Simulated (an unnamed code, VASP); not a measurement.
# BiTeBr: VASP beside the unnamed code

Aim: how closely do two programs agree when they are given the same cell, functional and k mesh?

Main program and level: unnamed code; plane waves, with VASP 6.6.1 beside it; single point at PBEsol.

### 1. Starting point

The structure is trigonal, space group P3m1 (No. 156). The conventional cell has a = 4.310 Å, b = 4.310 Å, c = 6.808 Å, α = 90.00°, β = 90.00°, γ = 120.00°. Nearest to Bi lie 3 Te at 3.03 Å and 3 Br at 3.11 Å. Te has 3 Bi at 3.03 Å nearest. Br has 3 Bi at 3.11 Å nearest. Farther neighbours and most contacts between anions are not listed.

As a file:

```xyz
3
Lattice="4.3096 0.0000 0.0000 -2.1548 3.7322 0.0000 0.0000 0.0000 6.8078" Properties=species:S:1:pos:R:3 pbc="T T T"
Bi    0.0000    0.0000    0.0419
Te    0.0000    2.4882    1.7764
Br    2.1548    1.2441    4.9896
```

### 2. VASP: single point, PBEsol

With cell and atoms fixed, the geometry can't cause a difference; cores, projectors, grids and the points listed under the comparison can.

Lines of VASP's logs that name or quote its potential files are left out.

File INCAR:

```
SYSTEM = BiTeBr
PREC = Accurate
ENCUT = 400
EDIFF = 1E-05
NELM = 100
ISMEAR = 0
SIGMA = 0.05
LREAL = .FALSE.
ALGO = Normal
GGA = PS
NBANDS = 20
LORBIT = 11
LWAVE = .FALSE.
LCHARG = .FALSE.
KPAR = 4
```

File POSCAR:

```
BiTeBr
1.0
    4.3096251506      0.0000000000      0.0000000000
   -2.1548125753      3.7322448612      0.0000000000
    0.0000000000      0.0000000000      6.8077732200
Bi Te Br
1 1 1
Direct
    0.0000000000      0.0000000000      0.0061479500
    0.3333333333      0.6666666667      0.2609319900
    0.6666666667      0.3333333333      0.7329200600
```

File KPOINTS:

```
Automatic mesh
0
Gamma
8 8 6
0 0 0
```

PAW data sets: Bi_d, Te and Br (PBE family, release 64).

The run is started by

```console
> mpirun -np 4 vasp_std
```

Numbers of over 12 decimals in the logs are rounded to 6 here.

Log:

```text
[banner, memory and clock lines left out]
running    4 mpi-ranks, on    1 nodes
 distrk:  each k-point on    1 cores,    4 groups
 distr:  one band on    1 cores,    1 groups

 POSCAR found type information on POSCAR BiTeBr
 POSCAR found :  3 types and       3 ions
|                                                                             |
|               ----> ADVICE to this user running VASP <----                  |
|                                                                             |
|     You enforced a specific xc type in the INCAR file but a different       |
|     [... a line on the potential file left out ...]
|     I HOPE YOU KNOW WHAT YOU ARE DOING!                                     |
|                                                                             |

 LDA part: xc-table for (Slater+PW92), standard interpolation
 POSCAR, INCAR and KPOINTS ok, starting setup
 FFT: planning ... GRIDC
 FFT: planning ... GRID_SOFT
 FFT: planning ... GRID
 WAVECAR not read
 entering main loop
       N       E                     dE             d eps       ncg     rms          rms(c)
DAV:   1     0.207607619078E+03    0.20761E+03   -0.11128E+04  2016   0.106E+03
DAV:   2     0.722246198064E+01   -0.20039E+03   -0.19350E+03  2344   0.290E+02
DAV:   3    -0.108402861496E+02   -0.18063E+02   -0.17866E+02  2424   0.100E+02
DAV:   4    -0.113512685481E+02   -0.51098E+00   -0.51047E+00  2360   0.203E+01
DAV:   5    -0.113712811934E+02   -0.20013E-01   -0.20012E-01  2892   0.366E+00    0.513E+00
DAV:   6    -0.110760582755E+02    0.29522E+00   -0.89859E-01  2352   0.549E+00    0.354E+00
DAV:   7    -0.110717763323E+02    0.42819E-02   -0.23198E-01  2424   0.224E+00    0.127E+00
DAV:   8    -0.110705403448E+02    0.12360E-02   -0.17782E-02  2284   0.909E-01    0.487E-01
DAV:   9    -0.110708133086E+02   -0.27296E-03   -0.31798E-03  2372   0.394E-01    0.107E-01
DAV:  10    -0.110708099462E+02    0.33623E-05   -0.25282E-04  2924   0.909E-02    0.678E-02
DAV:  11    -0.110708436188E+02   -0.33673E-04   -0.82760E-05  2316   0.462E-02    0.205E-02
DAV:  12    -0.110708441144E+02   -0.49564E-06   -0.36082E-06  1488   0.144E-02
   1 F= -.11070844E+02 E0= -.11070844E+02  d E =-.137778E-14
```

OUTCAR, selected parts (step 2):

```text
ion  position               nearest neighbor table
   1  0.000  0.000  0.006-   2 3.03   2 3.03   2 3.03   3 3.11   3 3.11   3 3.11
   2  0.333  0.667  0.261-   1 3.03   1 3.03   1 3.03
   3  0.667  0.333  0.733-   1 3.11   1 3.11   1 3.11

  LATTYP: Found a hexagonal cell.
 ALAT       =     4.3096251506
 C/A-ratio  =     1.5796671363

 Subroutine GETGRP returns: Found  6 space group operations
 (whereof  6 operations were pure point group operations)

The static configuration has the point symmetry C_3v.

 Found     50 irreducible k-points:

   k-points           NKPTS =     50   k-points in BZ     NKDIM =     50   number of bands    NBANDS=     20

   dimension x,y,z NGX =    28 NGY =   28 NGZ =   48
   dimension x,y,z NGXF=    56 NGYF=   56 NGZF=   96

   ENCUT  =  400.0 eV  29.40 Ry    5.42 a.u.   7.03  7.03 11.10*2*pi/ulx,y,z

   NELECT =      28.0000    total number of electrons

 k-points in reciprocal lattice and weights: Automatic mesh
   0.00000000  0.00000000  0.00000000       0.003
   0.12500000 -0.00000000  0.00000000       0.016
   0.25000000 -0.00000000  0.00000000       0.016
   0.37500000  0.00000000  0.00000000       0.016
   0.50000000 -0.00000000  0.00000000       0.008
   0.12500000  0.12500000  0.00000000       0.016
   0.25000000  0.12500000  0.00000000       0.031
   0.37500000  0.12500000  0.00000000       0.031
   0.25000000  0.25000000  0.00000000       0.016
[...]
0.25000000  0.25000000  0.50000000       0.016
   0.37500000  0.25000000  0.50000000       0.016

 average (electrostatic) potential at core
       1-107.4492       2 -90.3939       3 -61.9320

 E-fermi :   3.1635

 k-point     1 :       0.0000    0.0000    0.0000
  band No.  band energies     occupation
    ...
     10       1.1943      2.00000
     11       1.1943      2.00000
     12       2.2224      2.00000
     13       2.3973      2.00000
     14       2.3973      2.00000
     15       4.5089      0.00000
     16       5.3627      0.00000
     17       5.3627      0.00000
     18       9.1507      0.00000
     19      10.1332      0.00000
    ...

 k-point     2 :       0.1250   -0.0000    0.0000
  band No.  band energies     occupation
    ...
     10       0.9894      2.00000
     11       1.0221      2.00000
     12       2.1803      2.00000
     13       2.3358      2.00000
     14       2.5927      2.00000
     15       4.8391      0.00000
     16       5.3077      0.00000
     17       5.5438      0.00000
     18       9.3153      0.00000
     19       9.8893      0.00000
    ...

 k-point     3 :       0.2500   -0.0000    0.0000
  band No.  band energies     occupation
    ...
     10       0.3667      2.00000
     11       0.6650      2.00000
     12       1.8881      2.00000
     13       2.2005      2.00000
     14       2.6117      2.00000
     15       4.7704      0.00000
     16       5.8390      0.00000
     17       6.1362      0.00000
     18       8.5097      0.00000
     19       9.9875      0.00000
    ...

  Total       -0.7761921     -0.7761921     -0.6843045     -0.0000000      0.0000000      0.0000000
  in kB      -11.3570378    -11.3570378    -10.0125628     -0.0000000      0.0000000      0.0000000
  external PRESSURE =     -10.9088794 kB  Pullay stress =       0.0000000 kB

  energy-cutoff  :      400.00
  volume of cell :      109.50
      direct lattice vectors                 reciprocal lattice vectors
     4.309625151  0.000000000  0.000000000     0.232038742  0.133967630  0.000000000
    -2.154812575  3.732244861  0.000000000     0.000000000  0.267935261  0.000000000
     0.000000000  0.000000000  6.807773220     0.000000000  0.000000000  0.146890910

 POSITION                                       TOTAL-FORCE (eV/Angst)
 -----------------------------------------------------------------------------------
      0.00000      0.00000      0.04185        -0.000000     -0.000000     -0.056070
     -0.00000      2.48816      1.77637         0.000000      0.000000     -0.055357
      2.15481      1.24408      4.98955         0.000000      0.000000      0.111427
 -----------------------------------------------------------------------------------
    total drift:                                0.000000     -0.000000      0.001521

  FREE ENERGIE OF THE ION-ELECTRON SYSTEM (eV)
  ---------------------------------------------------
  free  energy   TOTEN  =       -11.0708441144 eV

  energy  without entropy=      -11.0708441144  energy(sigma->0) =      -11.07084411

 total charge
# of ion       s       p       d       tot
------------------------------------------
    1        1.613   1.065   9.951  12.628
    2        1.400   1.922   0.021   3.342
    3        1.613   3.181   0.011   4.805
--------------------------------------------------
tot          4.625   6.168   9.983  20.775

[... 3 further parts left out ...]
```

The run ends at a pressure of -1.09 GPa, with forces up to 0.11 eV/Å.

### 3. The unnamed code: single point, PBEsol

The unnamed code runs on its default PAW (the set named soft_2) files.

The same cell, functional, mesh and smearing now go to the unnamed code, which takes its cutoff from its data sets.

File input.yaml:

```yaml
crystal:
  lattice:
    - [4.3096251506, 0.0, 0.0]
    - [-2.1548125753, 3.7322448612, 0.0]
    - [0.0, 0.0, 6.80777322]
  atoms:
    - { symbol: Bi, position: [0.0, 0.0, 0.00614795] }
    - { symbol: Te, position: [0.3333333333, 0.6666666667, 0.26093199] }
    - { symbol: Br, position: [0.6666666667, 0.3333333333, 0.73292006] }
hamiltonian:
  xc: pbesol
  pseudopotentials: { kind: paw }
kpoints:
  mp_grid: { grid: [8, 8, 6] }
scf:
  occupations: { method: gaussian, width: 0.05 }
  n_extra_bands: 4
output:
  forces: true
  stress: true
  eigenvalues: true
```

The run is started by

```console
> dft run input.yaml --threads 2 --pin off --max-ram 4608MiB --backend cpu --events-out ev --progress --plain --runs-dir out
```

Log:

```text
scf.n_extra_bands = 4 over 19 filled bands (N_el = 38.0): the run solves 23 bands
Engine: dft, aarch64-unknown-linux-gnu
Pseudopotentials: kind: paw
Pseudopotential: Bi, paw, valence charge 15, recommended cutoff 420 eV (normal), Bi.paw
Pseudopotential: Te, paw, valence charge 16, recommended cutoff 420 eV (normal), Te.paw
Pseudopotential: Br, paw, valence charge 7, recommended cutoff 420 eV (normal), Br.paw
Functional definition: PBEsol
  exchange = pbesol_x
  correlation = pbesol_c
Crystal: 3 atoms, lattice volume = 109.500 Å³
Basis set: ecut = 420 eV, 2153 PW (Γ), exchange–correlation on 60×60×96 points (8 copies of the dense FFT grid, shifted against one another)
Bands: 23, of which v1, the nominal top of the filled ones, is band 19 counted from 1 (18 counted from 0)
Symmetry: 6 space group operations
Space group: P3m1 (ITA 156), of the structure as read, at distance tolerance 4.8e-5 Å
k-points: 50 of 384 (time reversal used)
Non-local potential: Bi, projectors of the file, l = 0: 2, l = 1: 2, l = 2: 2, l = 3: 2
Non-local potential: Te, projectors of the file, l = 0: 2, l = 1: 2, l = 2: 2, l = 3: 2
Non-local potential: Br, projectors of the file, l = 0: 2, l = 1: 2, l = 2: 2
PAW form: soft (Blöchl's): semilocal exchange-correlation on the pseudo side does not see the compensation charge
PAW frozen core: Bi, regenerated for the run's functional, and the local potential with it (the file was generated under x = pbe(κ = 0.804, μ = 0.219515), c = pbe(β = 0.066725))
PAW frozen core: Te, regenerated for the run's functional, and the local potential with it (the file was generated under x = pbe(κ = 0.804, μ = 0.219515), c = pbe(β = 0.066725))
PAW frozen core: Br, regenerated for the run's functional, and the local potential with it (the file was generated under x = pbe(κ = 0.804, μ = 0.219515), c = pbe(β = 0.066725))
PAW one-centre angular grid: Bi, 590 points (default); XC on 64 Gauss nodes
PAW one-centre angular grid: Te, 590 points (default); XC on 64 Gauss nodes
PAW one-centre angular grid: Br, 110 points (default); XC on 64 Gauss nodes
Initial density: superposition of atomic densities (neutral atoms: chi_scale 0, normalization atom), corrected by the library's trained network
Initial wavefunctions: pseudopotential atomic-orbital guess
Functional: x = pbesol(κ = 0.804, μ = 0.123457), c = pbesol(β = 0.046)
SCF iter   1: F=—  HF=-21881.388410 eV  |F-HF|=—  |Δ(HF+E_count)|=         —  Δρ=1.95e-3  dr2=8.66e-3  ethr=1.77e-3  ⟨swp⟩=7.1  Hψ=5845  notcnv=0
preconditioner: auto → Resta (q_TF=auto, 2.287 Å⁻¹)  ε∞=4.0  [insulator: Δε(μ)=1.197 eV  Ē_g=8.746 eV  σ=0.050 eV  W_gap=1.00  n_scr=22 (ndim 8)  ℏωp=15.1 eV  f_vac=0.073  D(μ)=0.00/eV (n_scr^D=0)  ε∞_Penn≈4.0]
SCF iter   2: F=—  HF=-21881.384759 eV  |F-HF|=—  |Δ(HF+E_count)|=   3.65e-3  Δρ=9.86e-4  dr2=9.77e-4  ethr=2.28e-5  ⟨swp⟩=2.2  Hψ=2177  notcnv=0
SCF iter   3: F=—  HF=-21881.384880 eV  |F-HF|=—  |Δ(HF+E_count)|=   1.20e-4  Δρ=4.02e-4  dr2=1.82e-4  ethr=2.57e-6  ⟨swp⟩=2.8  Hψ=2229  notcnv=0
SCF iter   4: F=—  HF=-21881.384985 eV  |F-HF|=—  |Δ(HF+E_count)|=   1.05e-4  Δρ=1.10e-4  dr2=1.99e-5  ethr=4.78e-7  ⟨swp⟩=2.0  Hψ=1436  notcnv=0
SCF iter   5: F=—  HF=-21881.385011 eV  |F-HF|=—  |Δ(HF+E_count)|=   2.61e-5  Δρ=2.19e-5  dr2=8.63e-7  ethr=5.25e-8  ⟨swp⟩=2.0  Hψ=1543  notcnv=0
SCF iter   6: F=—  HF=-21881.385013 eV  |F-HF|=—  |Δ(HF+E_count)|=   1.62e-6  Δρ=8.81e-6  dr2=1.58e-7  ethr=2.63e-10  ⟨swp⟩=8.1  Hψ=6381  notcnv=0
SCF iter   7: F=-21881.385013 eV  HF=-21881.385013 eV  |F-HF|=2.81e-8  |Δ(HF+E_count)|=   2.17e-7  Δρ=2.60e-6  dr2=1.63e-8  ethr=2.63e-10  ⟨swp⟩=6.0  Hψ=4947  notcnv=0
SCF 1 converged in 7 iterations: F = -21881.385013 eV  dr2 = 1.63e-8
  greatest PAW one-centre occupation: 0.998 electrons in one spin orbital (limit 2), on the Te atom at site 1 (counted from 0), in its partial waves of l = 2
SCF converged after 7 iterations
Free energy (F): -21881.385013 eV
Harris-Foulkes:  -21881.385013 eV  (|F-HF|=2.81e-8)
Internal energy: -21881.385013 eV  (E = F + TS)
E sigma→0 (E₀):  -21881.385013 eV
Fermi energy:    6.067554 eV
--- Per-component energies (eV) ---
  E_band       = -466.477749
  E_kinetic    = 613.993334
  E_local      = -3803.234959  (includes V_loc(G=0)·N_el)
  E_nonlocal   = 326.180054
  E_hartree    = 1713.321893
  E_xc         = -534.600915
  E_vxc        = -351.193570  (∫ρ·V_xc dr)
  E_paw        = -17296.612118  (= ΣΔE_a)
  E_vpaw       = -678.870024  (= ΣTr[D̂ρ^β])
  E_aug_tail   = -0.000651  (compensation charges beyond the density's cutoff)
  E_ewald      = -2900.988489
  E_core_change = 0.556838  (= ΣΔE_core)
  E_smearing   = -0.000000  (= −TS)
  E_closure    = 0.000000  (closes the sum)
  Σ components = -21881.385013   (vs F -21881.385013, Δ=0.00e0)
--- Forces (eV/Å), atoms counted from 1 ---
  atom   1  Bi     0.00000000    -0.00000000    -0.03738401
  atom   2  Te    -0.00000000    -0.00000000    -0.07672460
  atom   3  Br     0.00000000     0.00000000     0.11413589
  max |Σ_I F_I| component: 2.73e-5 eV/Å
--- Stress (GPa, compression-positive) ---
       -1.117287       0.000000       0.000000
        0.000000      -1.117287      -0.000000
        0.000000      -0.000000      -1.001862
  P = ⅓ Tr σ = -1.0788 GPa (-10.788 kbar)
--- Band table (eV; the first three rows and the last of 50) ---
  k-point 0: bands = [... 15 lower, 3.7378, 4.7584, 4.9451, 4.9451, 7.0690, 7.9105, 7.9105, 11.6953]
  k-point 1: bands = [... 15 lower, 3.7326, 4.9541, 4.9664, 4.9664, 6.9843, 7.8655, 7.8655, 11.8114]
  k-point 2: bands = [... 15 lower, 3.7226, 5.0097, 5.0097, 5.2903, 6.7923, 7.7763, 7.7763, 11.7784]
  k-point 49: bands = [... 15 lower, 2.3053, 4.2672, 4.6375, 4.9583, 7.8490, 8.6024, 8.9547, 12.0558]
```

Wall time 6.7 s (2 threads of Arm Neoverse V2, shared host); peak memory 0.39 GiB; 13 s of CPU time.

In the SCF lines HF is the Harris–Foulkes energy and dr2 the Hartree energy of the density residual, in eV; the loop may stop once dr2 is under the threshold and the program's other checks hold. Hψ counts applications of the Hamiltonian.

The run ends at a pressure of -1.08 GPa, with forces up to 0.11 eV/Å.

### 4. Comparison

Known differences besides the potentials themselves: the data sets hold 38 valence electrons in the unnamed code (default PAW (the set named soft_2) files) and 28 in VASP; the cutoff is 420 eV in the unnamed code and 400 eV in VASP; the unnamed code makes its cores anew for this functional, VASP keeps those of its PBE data sets; VASP leaves aspherical gradient terms in its spheres out (LASPH is not set), the unnamed code keeps them. Total energies have different zeros and are not compared.

Both answers:

| quantity | unnamed code | VASP | difference |
| --- | --- | --- | --- |
| pressure (GPa) | -1.08 | -1.09 | +0.01 |
| gap on the k mesh (eV) | 1.216 | 1.210 | +0.006 |

Forces (eV/Å; atoms numbered as in POSCAR):

```
atom       unnamed x, y, z          VASP x, y, z
 Bi1  0.000, 0.000, -0.037  0.000, 0.000, -0.056
 Te2  0.000, 0.000, -0.077  0.000, 0.000, -0.055
 Br3   0.000, 0.000, 0.114   0.000, 0.000, 0.111
```

The forces differ by 9.5 meV/Å r.m.s., which is 20.9 % of the r.m.s. force of 0.05 eV/Å (both taken over all components). A gap on the mesh is an upper bound, since the band edges may lie between its points; neither run holds spin-orbit coupling, which can move the band edges of a compound of Bi. The unnamed code's pressure holds a Pulay correction of 0.02 GPa; VASP's holds none.

### 5. Outcome

```json
{
 "r.m.s. force difference (single point, PBEsol)": "9.5 meV/Å"
}
```

What this shows: The r.m.s. force difference is 9.5 meV/Å (single point, PBEsol), within the 12 meV/Å picked in this series as the mark of a large difference. 1 further run of this series is not shown here. Such differences can come from data sets, numerical settings and the points named under the comparisons, not from the functional's error against experiment.

[Lines on the potential files, build, host, timing and source positions are cut from VASP's logs without a mark.]

[Logs are printed without paths, hosts, clocks, repeated set-up lines and the standing remarks that a program may print on its own settings, such as how far it seeks lower states.]

[Hosts, paths, dates, database ids (printed as entryN), source tags and the programs' standing remarks are cut or masked in the printed files.]
